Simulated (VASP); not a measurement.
# A VASP study of IrCl2 (BLYP + D3(BJ)): structure first, properties next, part 4 of 4

Wanted: the relaxed cell of IrCl2 and its properties. The cell is invented: other elements were put on sites of a known structure type. It may not be a known or stable phase.

VASP 6.6.1, plane waves and PAW; the level of theory is named at each step.

Still holding for the runs below: This run has no spin polarisation, although Ir can carry a moment. Its electron count is odd, so without a moment it is a metal by construction. The k-mesh is coarse for a metal. Spin-orbit coupling is off here; with elements this heavy it splits and shifts levels by tenths of an eV or more.

So far. Step 5 (Band structure (BLYP + D3(BJ))): There is no gap at this level. Step 6 (Density of states (BLYP + D3(BJ))): The finer mesh and the other smearing move the Fermi level by +0.01 eV from the 7×7×5 run, a small shift, which tests the Fermi level alone. Of the states within 0.3 eV of the Fermi level, the largest shares in the PAW spheres are Ir d 64 % and Cl p 20 %. The rest lies in smaller channels or between the spheres.

The database entry behind the starting cell differs from later determinations by our own check (c about 0.7 % long), so it need not match the best structure at ambient conditions.

## (7) Bands along the symmetry lines (r2SCAN)

This step: r2SCAN, no spin polarisation; plane waves and PAW (Ir, Cl); invented cell (VASP 6.6.1).

Levels along the symmetry lines show where the bands peak and cross; KPOINTS_OPT computes them in the converged potential. r2SCAN adds the kinetic-energy density, costs more than a GGA and is run with LASPH.

Contents of INCAR:

```
SYSTEM = IrCl2
PREC = Accurate
ENCUT = 400
EDIFF = 1E-06
NELM = 100
ISMEAR = 0
SIGMA = 0.05
LREAL = .FALSE.
ALGO = Normal
METAGGA = R2SCAN
LASPH = .TRUE.
NBANDS = 24
LORBIT = 11
LWAVE = .FALSE.
LCHARG = .FALSE.
```

Contents of POSCAR:

```
IrCl2
1.0
    3.7985679874      0.0000000000      0.0000000000
   -1.8992839937      3.2896563667      0.0000000000
    0.0000000000      0.0000000000      4.7160922390
Ir Cl
1 2
Direct
    0.0000000000      0.0000000000      0.0000000000
    0.3333333300      0.6666666700      0.2477115037
    0.6666666700      0.3333333300      0.7522884963
```

Contents of KPOINTS:

```
Automatic mesh
0
Gamma
7 7 5
0 0 0
```

Contents of KPOINTS_OPT:

```
Line mode
16
Line-mode
Reciprocal
  0.00000000   0.00000000   0.00000000 GAMMA
  0.50000000   0.00000000   0.00000000 M

  0.50000000   0.00000000   0.00000000 M
  0.33333333   0.33333333   0.00000000 K

  0.33333333   0.33333333   0.00000000 K
  0.00000000   0.00000000   0.00000000 GAMMA

  0.00000000   0.00000000   0.00000000 GAMMA
  0.00000000   0.00000000   0.50000000 A

  0.00000000   0.00000000   0.50000000 A
  0.50000000   0.00000000   0.50000000 L

  0.50000000   0.00000000   0.50000000 L
  0.33333333   0.33333333   0.50000000 H

  0.33333333   0.33333333   0.50000000 H
  0.00000000   0.00000000   0.50000000 A

  0.50000000   0.00000000   0.50000000 L
  0.50000000   0.00000000   0.00000000 M

  0.33333333   0.33333333   0.00000000 K
  0.33333333   0.33333333   0.50000000 H
```

The projector-augmented-wave data sets are Ir and Cl (PBE family, release 64).

Launch:

```console
$ mpirun -np 1 vasp_std
```

Log:

```text
[banner, memory and clock lines left out]
running    1 mpi-ranks, on    1 nodes
 distrk:  each k-point on    1 cores,    1 groups
 distr:  one band on    1 cores,    1 groups

 POSCAR found type information on POSCAR IrCl
 POSCAR found :  2 types and       3 ions
 [... a notice as in an earlier step ...]

 LDA part: xc-table for (None), standard interpolation
 POSCAR, INCAR and KPOINTS ok, starting setup
 FFT: planning ... GRIDC
 FFT: planning ... GRID_SOFT
 FFT: planning ... GRID
 WAVECAR not read
 entering main loop
       N       E                     dE             d eps       ncg     rms          rms(c)
DAV:   1     0.862312456831E+02    0.86231E+02   -0.86306E+03  1536   0.699E+02
DAV:   2    -0.614127144302E+02   -0.14764E+03   -0.13579E+03  1768   0.195E+02
DAV:   3    -0.704593140256E+02   -0.90466E+01   -0.89622E+01  1952   0.549E+01
DAV:   4    -0.705834126616E+02   -0.12410E+00   -0.12403E+00  1872   0.710E+00
DAV:   5    -0.705863514690E+02   -0.29388E-02   -0.29386E-02  2024   0.109E+00    0.171E+01
DAV:   6    -0.643055160188E+02    0.62808E+01   -0.27364E+00  1808   0.135E+01    0.112E+01
DAV:   7    -0.642920656018E+02    0.13450E-01   -0.33043E-01  2112   0.708E+00    0.486E+00
DAV:   8    -0.643083607106E+02   -0.16295E-01   -0.31094E-02  1936   0.148E+00    0.747E-01
DAV:   9    -0.643066982151E+02    0.16625E-02   -0.11786E-02  2448   0.102E+00    0.163E-01
DAV:  10    -0.643070341186E+02   -0.33590E-03   -0.13308E-03  1912   0.201E-01    0.145E-01
DAV:  11    -0.643070788842E+02   -0.44766E-04   -0.97348E-05  1976   0.629E-02    0.343E-02
DAV:  12    -0.643070744094E+02    0.44747E-05   -0.84974E-06  2040   0.245E-02    0.184E-02
DAV:  13    -0.643070729880E+02    0.14214E-05   -0.70894E-06  1960   0.246E-02    0.281E-03
DAV:  14    -0.643070730959E+02   -0.10792E-06   -0.36536E-07  1160   0.399E-03
   1 F= -.64307073E+02 E0= -.64304204E+02  d E =-.573871E-02
 Start KPOINTS_OPT (optional k-point list driver)
k-point batch [1-32\144]
       N       E                     dE             ncg
DAV:   1     0.388748963839E+04   -0.12148E+05     1544
DAV:   2    -0.820214356651E+03   -0.47077E+04     1816
DAV:   3    -0.109340704774E+04   -0.27319E+03     1984
DAV:   4    -0.109685834304E+04   -0.34513E+01     1880
DAV:   5    -0.109693787606E+04   -0.79533E-01     2032
DAV:   6    -0.109694026435E+04   -0.23883E-02     2000
DAV:   7    -0.109694033192E+04   -0.67574E-04     2016
DAV:   8    -0.109694033405E+04   -0.21244E-05     1408
DAV:   9    -0.109694033434E+04   -0.28963E-06     1488
[...]
k-point batch [129-144\144]
       N       E                     dE             ncg
DAV:   1     0.137124917666E+05   -0.98051E+04      776
DAV:   2     0.113242224601E+05   -0.23883E+04      912
DAV:   3     0.111833232451E+05   -0.14090E+03      944
DAV:   4     0.111814771162E+05   -0.18461E+01      944
DAV:   5     0.111814314860E+05   -0.45630E-01     1008
DAV:   6     0.111814301826E+05   -0.13033E-02     1000
DAV:   7     0.111814301445E+05   -0.38182E-04     1024
DAV:   8     0.111814301434E+05   -0.10304E-05      696
DAV:   9     0.111814301433E+05   -0.16569E-06      712
```

It took 13 min on 1 MPI rank of AMD EPYC 7R43, shared host; peak memory 0.15 GiB.

Parts of OUTCAR (step 7):

```text
   NELECT =      23.0000    total number of electrons

 E-fermi :   5.8578

 k-point     1 :       0.0000    0.0000    0.0000
  band No.  band energies     occupation
    ...
      7       1.0852      2.00000
      8       2.2485      2.00000
      9       2.9942      2.00000
     10       2.9942      2.00000
     11       3.9978      2.00000
     12       6.1671      0.00000
     13       6.1671      0.00000
     14       8.0120      0.00000
     15       9.3764      0.00000
     16      13.1183      0.00000
    ...

  Total       -1.1342340     -1.1342340     -0.0080901      0.0000000      0.0000000      0.0000000
  in kB      -30.8361765    -30.8361763     -0.2199433      0.0000000      0.0000000      0.0000000
  external PRESSURE =     -20.6307654 kB  Pullay stress =       0.0000000 kB

 POSITION                                       TOTAL-FORCE (eV/Angst)
 -----------------------------------------------------------------------------------
      0.00000      0.00000      0.00000        -0.000000      0.000000      0.000000
     -0.00000      2.19310      1.16823        -0.000000     -0.000000     -0.505934
      1.89928      1.09655      3.54786         0.000000      0.000000      0.505934
 -----------------------------------------------------------------------------------
    total drift:                                0.000000      0.000000     -0.000000

  FREE ENERGIE OF THE ION-ELECTRON SYSTEM (eV)
  ---------------------------------------------------
  free  energy   TOTEN  =       -64.3070730959 eV

  energy  without entropy=      -64.3013343869  energy(sigma->0) =      -64.30420374

[... 8 parts as in an earlier step ...]

[... 9 further parts left out ...]
```

At this level the cell is under a tension of 2.1 GPa, so at these settings it is away from equilibrium.

Numbers from this step:

```yaml
scf_cycles: 14
irreducible_k_points: 32
free_energy_toten: -64.3071 eV
energy_at_zero_smearing: -64.3042 eV
fermi_energy: 5.858 eV
pressure: -2.063 GPa
```

Electronic bands along the path, in eV, zero at the Fermi level; # counts the bands kept:

```
          point     #6     #7     #8     #9    #10    #11   #12   #13
              Γ  -3.61  -2.86  -2.86  -1.86   0.31   0.31  2.15  3.52
0.47 of the way  -4.37  -2.66  -2.38  -1.79   0.13   0.32  3.63  5.13
              M  -5.91  -2.74  -2.41  -2.36   0.10   0.74  4.15  5.67
0.53 of the way  -5.45  -2.62  -2.29  -2.19  -0.08   0.21  3.97  6.69
              K  -5.20  -2.76  -2.08  -2.08  -0.16  -0.16  3.86  7.32
0.47 of the way  -4.71  -2.59  -2.10  -1.99  -0.05   0.29  3.99  6.20
              Γ  -3.61  -2.86  -2.86  -1.86   0.31   0.31  2.15  3.52
0.47 of the way  -4.37  -2.90  -2.90  -1.85   0.55   0.55  2.90  3.96
              A  -5.12  -2.95  -2.95  -1.84   0.87   0.87  4.06  4.33
0.47 of the way  -4.72  -2.64  -2.37  -1.70  -0.21   0.32  3.67  5.06
              L  -4.47  -2.50  -2.40  -2.28   0.19   0.23  3.77  4.45
0.53 of the way  -4.99  -2.38  -2.21  -2.14   0.30   0.31  4.17  5.22
              H  -5.49  -2.41  -2.03  -2.03   0.40   0.40  4.60  6.06
0.53 of the way  -4.53  -2.54  -2.29  -1.82  -0.36   0.32  3.85  5.23
              A  -5.12  -2.95  -2.95  -1.84   0.87   0.87  4.06  4.33
      jump to L  -4.47  -2.50  -2.40  -2.28   0.19   0.23  3.77  4.45
0.47 of the way  -4.89  -2.61  -2.38  -2.35   0.18   0.44  3.81  5.01
              M  -5.91  -2.74  -2.41  -2.36   0.10   0.74  4.15  5.67
      jump to K  -5.20  -2.76  -2.08  -2.08  -0.16  -0.16  3.86  7.32
0.47 of the way  -5.64  -2.59  -2.06  -2.06   0.08   0.08  4.18  6.69
              H  -5.49  -2.41  -2.03  -2.03   0.40   0.40  4.60  6.06
```

Of the projections kept (Ir, Cl), the largest for each band there; the rest of the weight can lie on other orbitals:

```
point       #6       #7       #8       #9      #10      #11      #12      #13
    Γ  Cl 1.00  Ir 0.99  Ir 0.99  Ir 0.91  Ir 0.70  Ir 0.70  Ir 0.59  Ir 0.83
    M  Cl 0.95  Ir 0.89  Ir 0.99  Ir 1.00  Ir 0.78  Ir 0.66  Ir 0.67  Ir 0.57
    K  Cl 0.90  Ir 1.00  Ir 0.88  Ir 0.88  Ir 0.82  Ir 0.82  Ir 0.68  Ir 0.83
    Γ  Cl 1.00  Ir 0.99  Ir 0.99  Ir 0.91  Ir 0.70  Ir 0.70  Ir 0.59  Ir 0.83
    A  Cl 0.95  Ir 0.99  Ir 0.99  Ir 0.91  Ir 0.66  Ir 0.66  Ir 0.54  Ir 0.61
    L  Cl 0.94  Ir 0.92  Ir 1.00  Ir 1.00  Ir 0.75  Ir 0.74  Ir 0.66  Ir 0.58
```

Force by atom:

```
atom  x (eV/Å)  y (eV/Å)  z (eV/Å)   size
 Ir1     0.000     0.000     0.000  0.000
 Cl2     0.000     0.000    -0.506  0.506
 Cl3     0.000     0.000     0.506  0.506
```

There is no gap at this level.

## (8) Results

```json
{"relaxed volume": "19.64 Å³/atom", "relaxed conventional cell a, b, c": "3.799, 3.799, 4.716 Å; angles 90.0, 90.0, 120.0°", "space group after relaxing, within 0.02 Å": "P-3m1 (No. 164)", "band gap": "none, a metal", "DOS at the Fermi level": "4.85 states/eV/cell", "band gap (r2SCAN)": "none, a metal"}
```

What this shows: With BLYP + D3(BJ), IrCl2 relaxes to 19.64 Å³/atom in space group P-3m1 (held by the symmetry of the run) and comes out as a metal. Band structure (BLYP + D3(BJ)): Of the bands kept, 2 cross the Fermi level on this path. Bands along the symmetry lines (r2SCAN): Of the bands kept, 2 cross the Fermi level on this path. The other levels ran on the cell relaxed with BLYP + D3(BJ), and without spin-orbit coupling unless named. Spin-orbit coupling is left out, and with elements this heavy it would split and shift bands near the Fermi level. The k-sampling is coarse for a metal, so the Fermi level, pressures and the shape of the cell carry errors. Magnetism was not tested. With an odd electron count and no spin the cell is a metal by construction. No search among competing phases was made. All values are for a static lattice at zero temperature.

[Lines on the potential files, build, host, timing and source positions are cut from VASP's logs without a mark.]

[Logs are printed without paths, hosts, clocks, repeated set-up lines and the standing remarks that a program may print on its own settings, such as how far it seeks lower states.]

[Hosts, paths, dates, database ids (printed as entryN), source tags and the programs' standing remarks are cut or masked in the printed files.]

[A measured line is paired with the nearest computed mode of its activity, which favours agreement.]

[In band tables of VASP the shares of atoms and orbitals are scaled to a sum of 1 inside the atoms' spheres.]
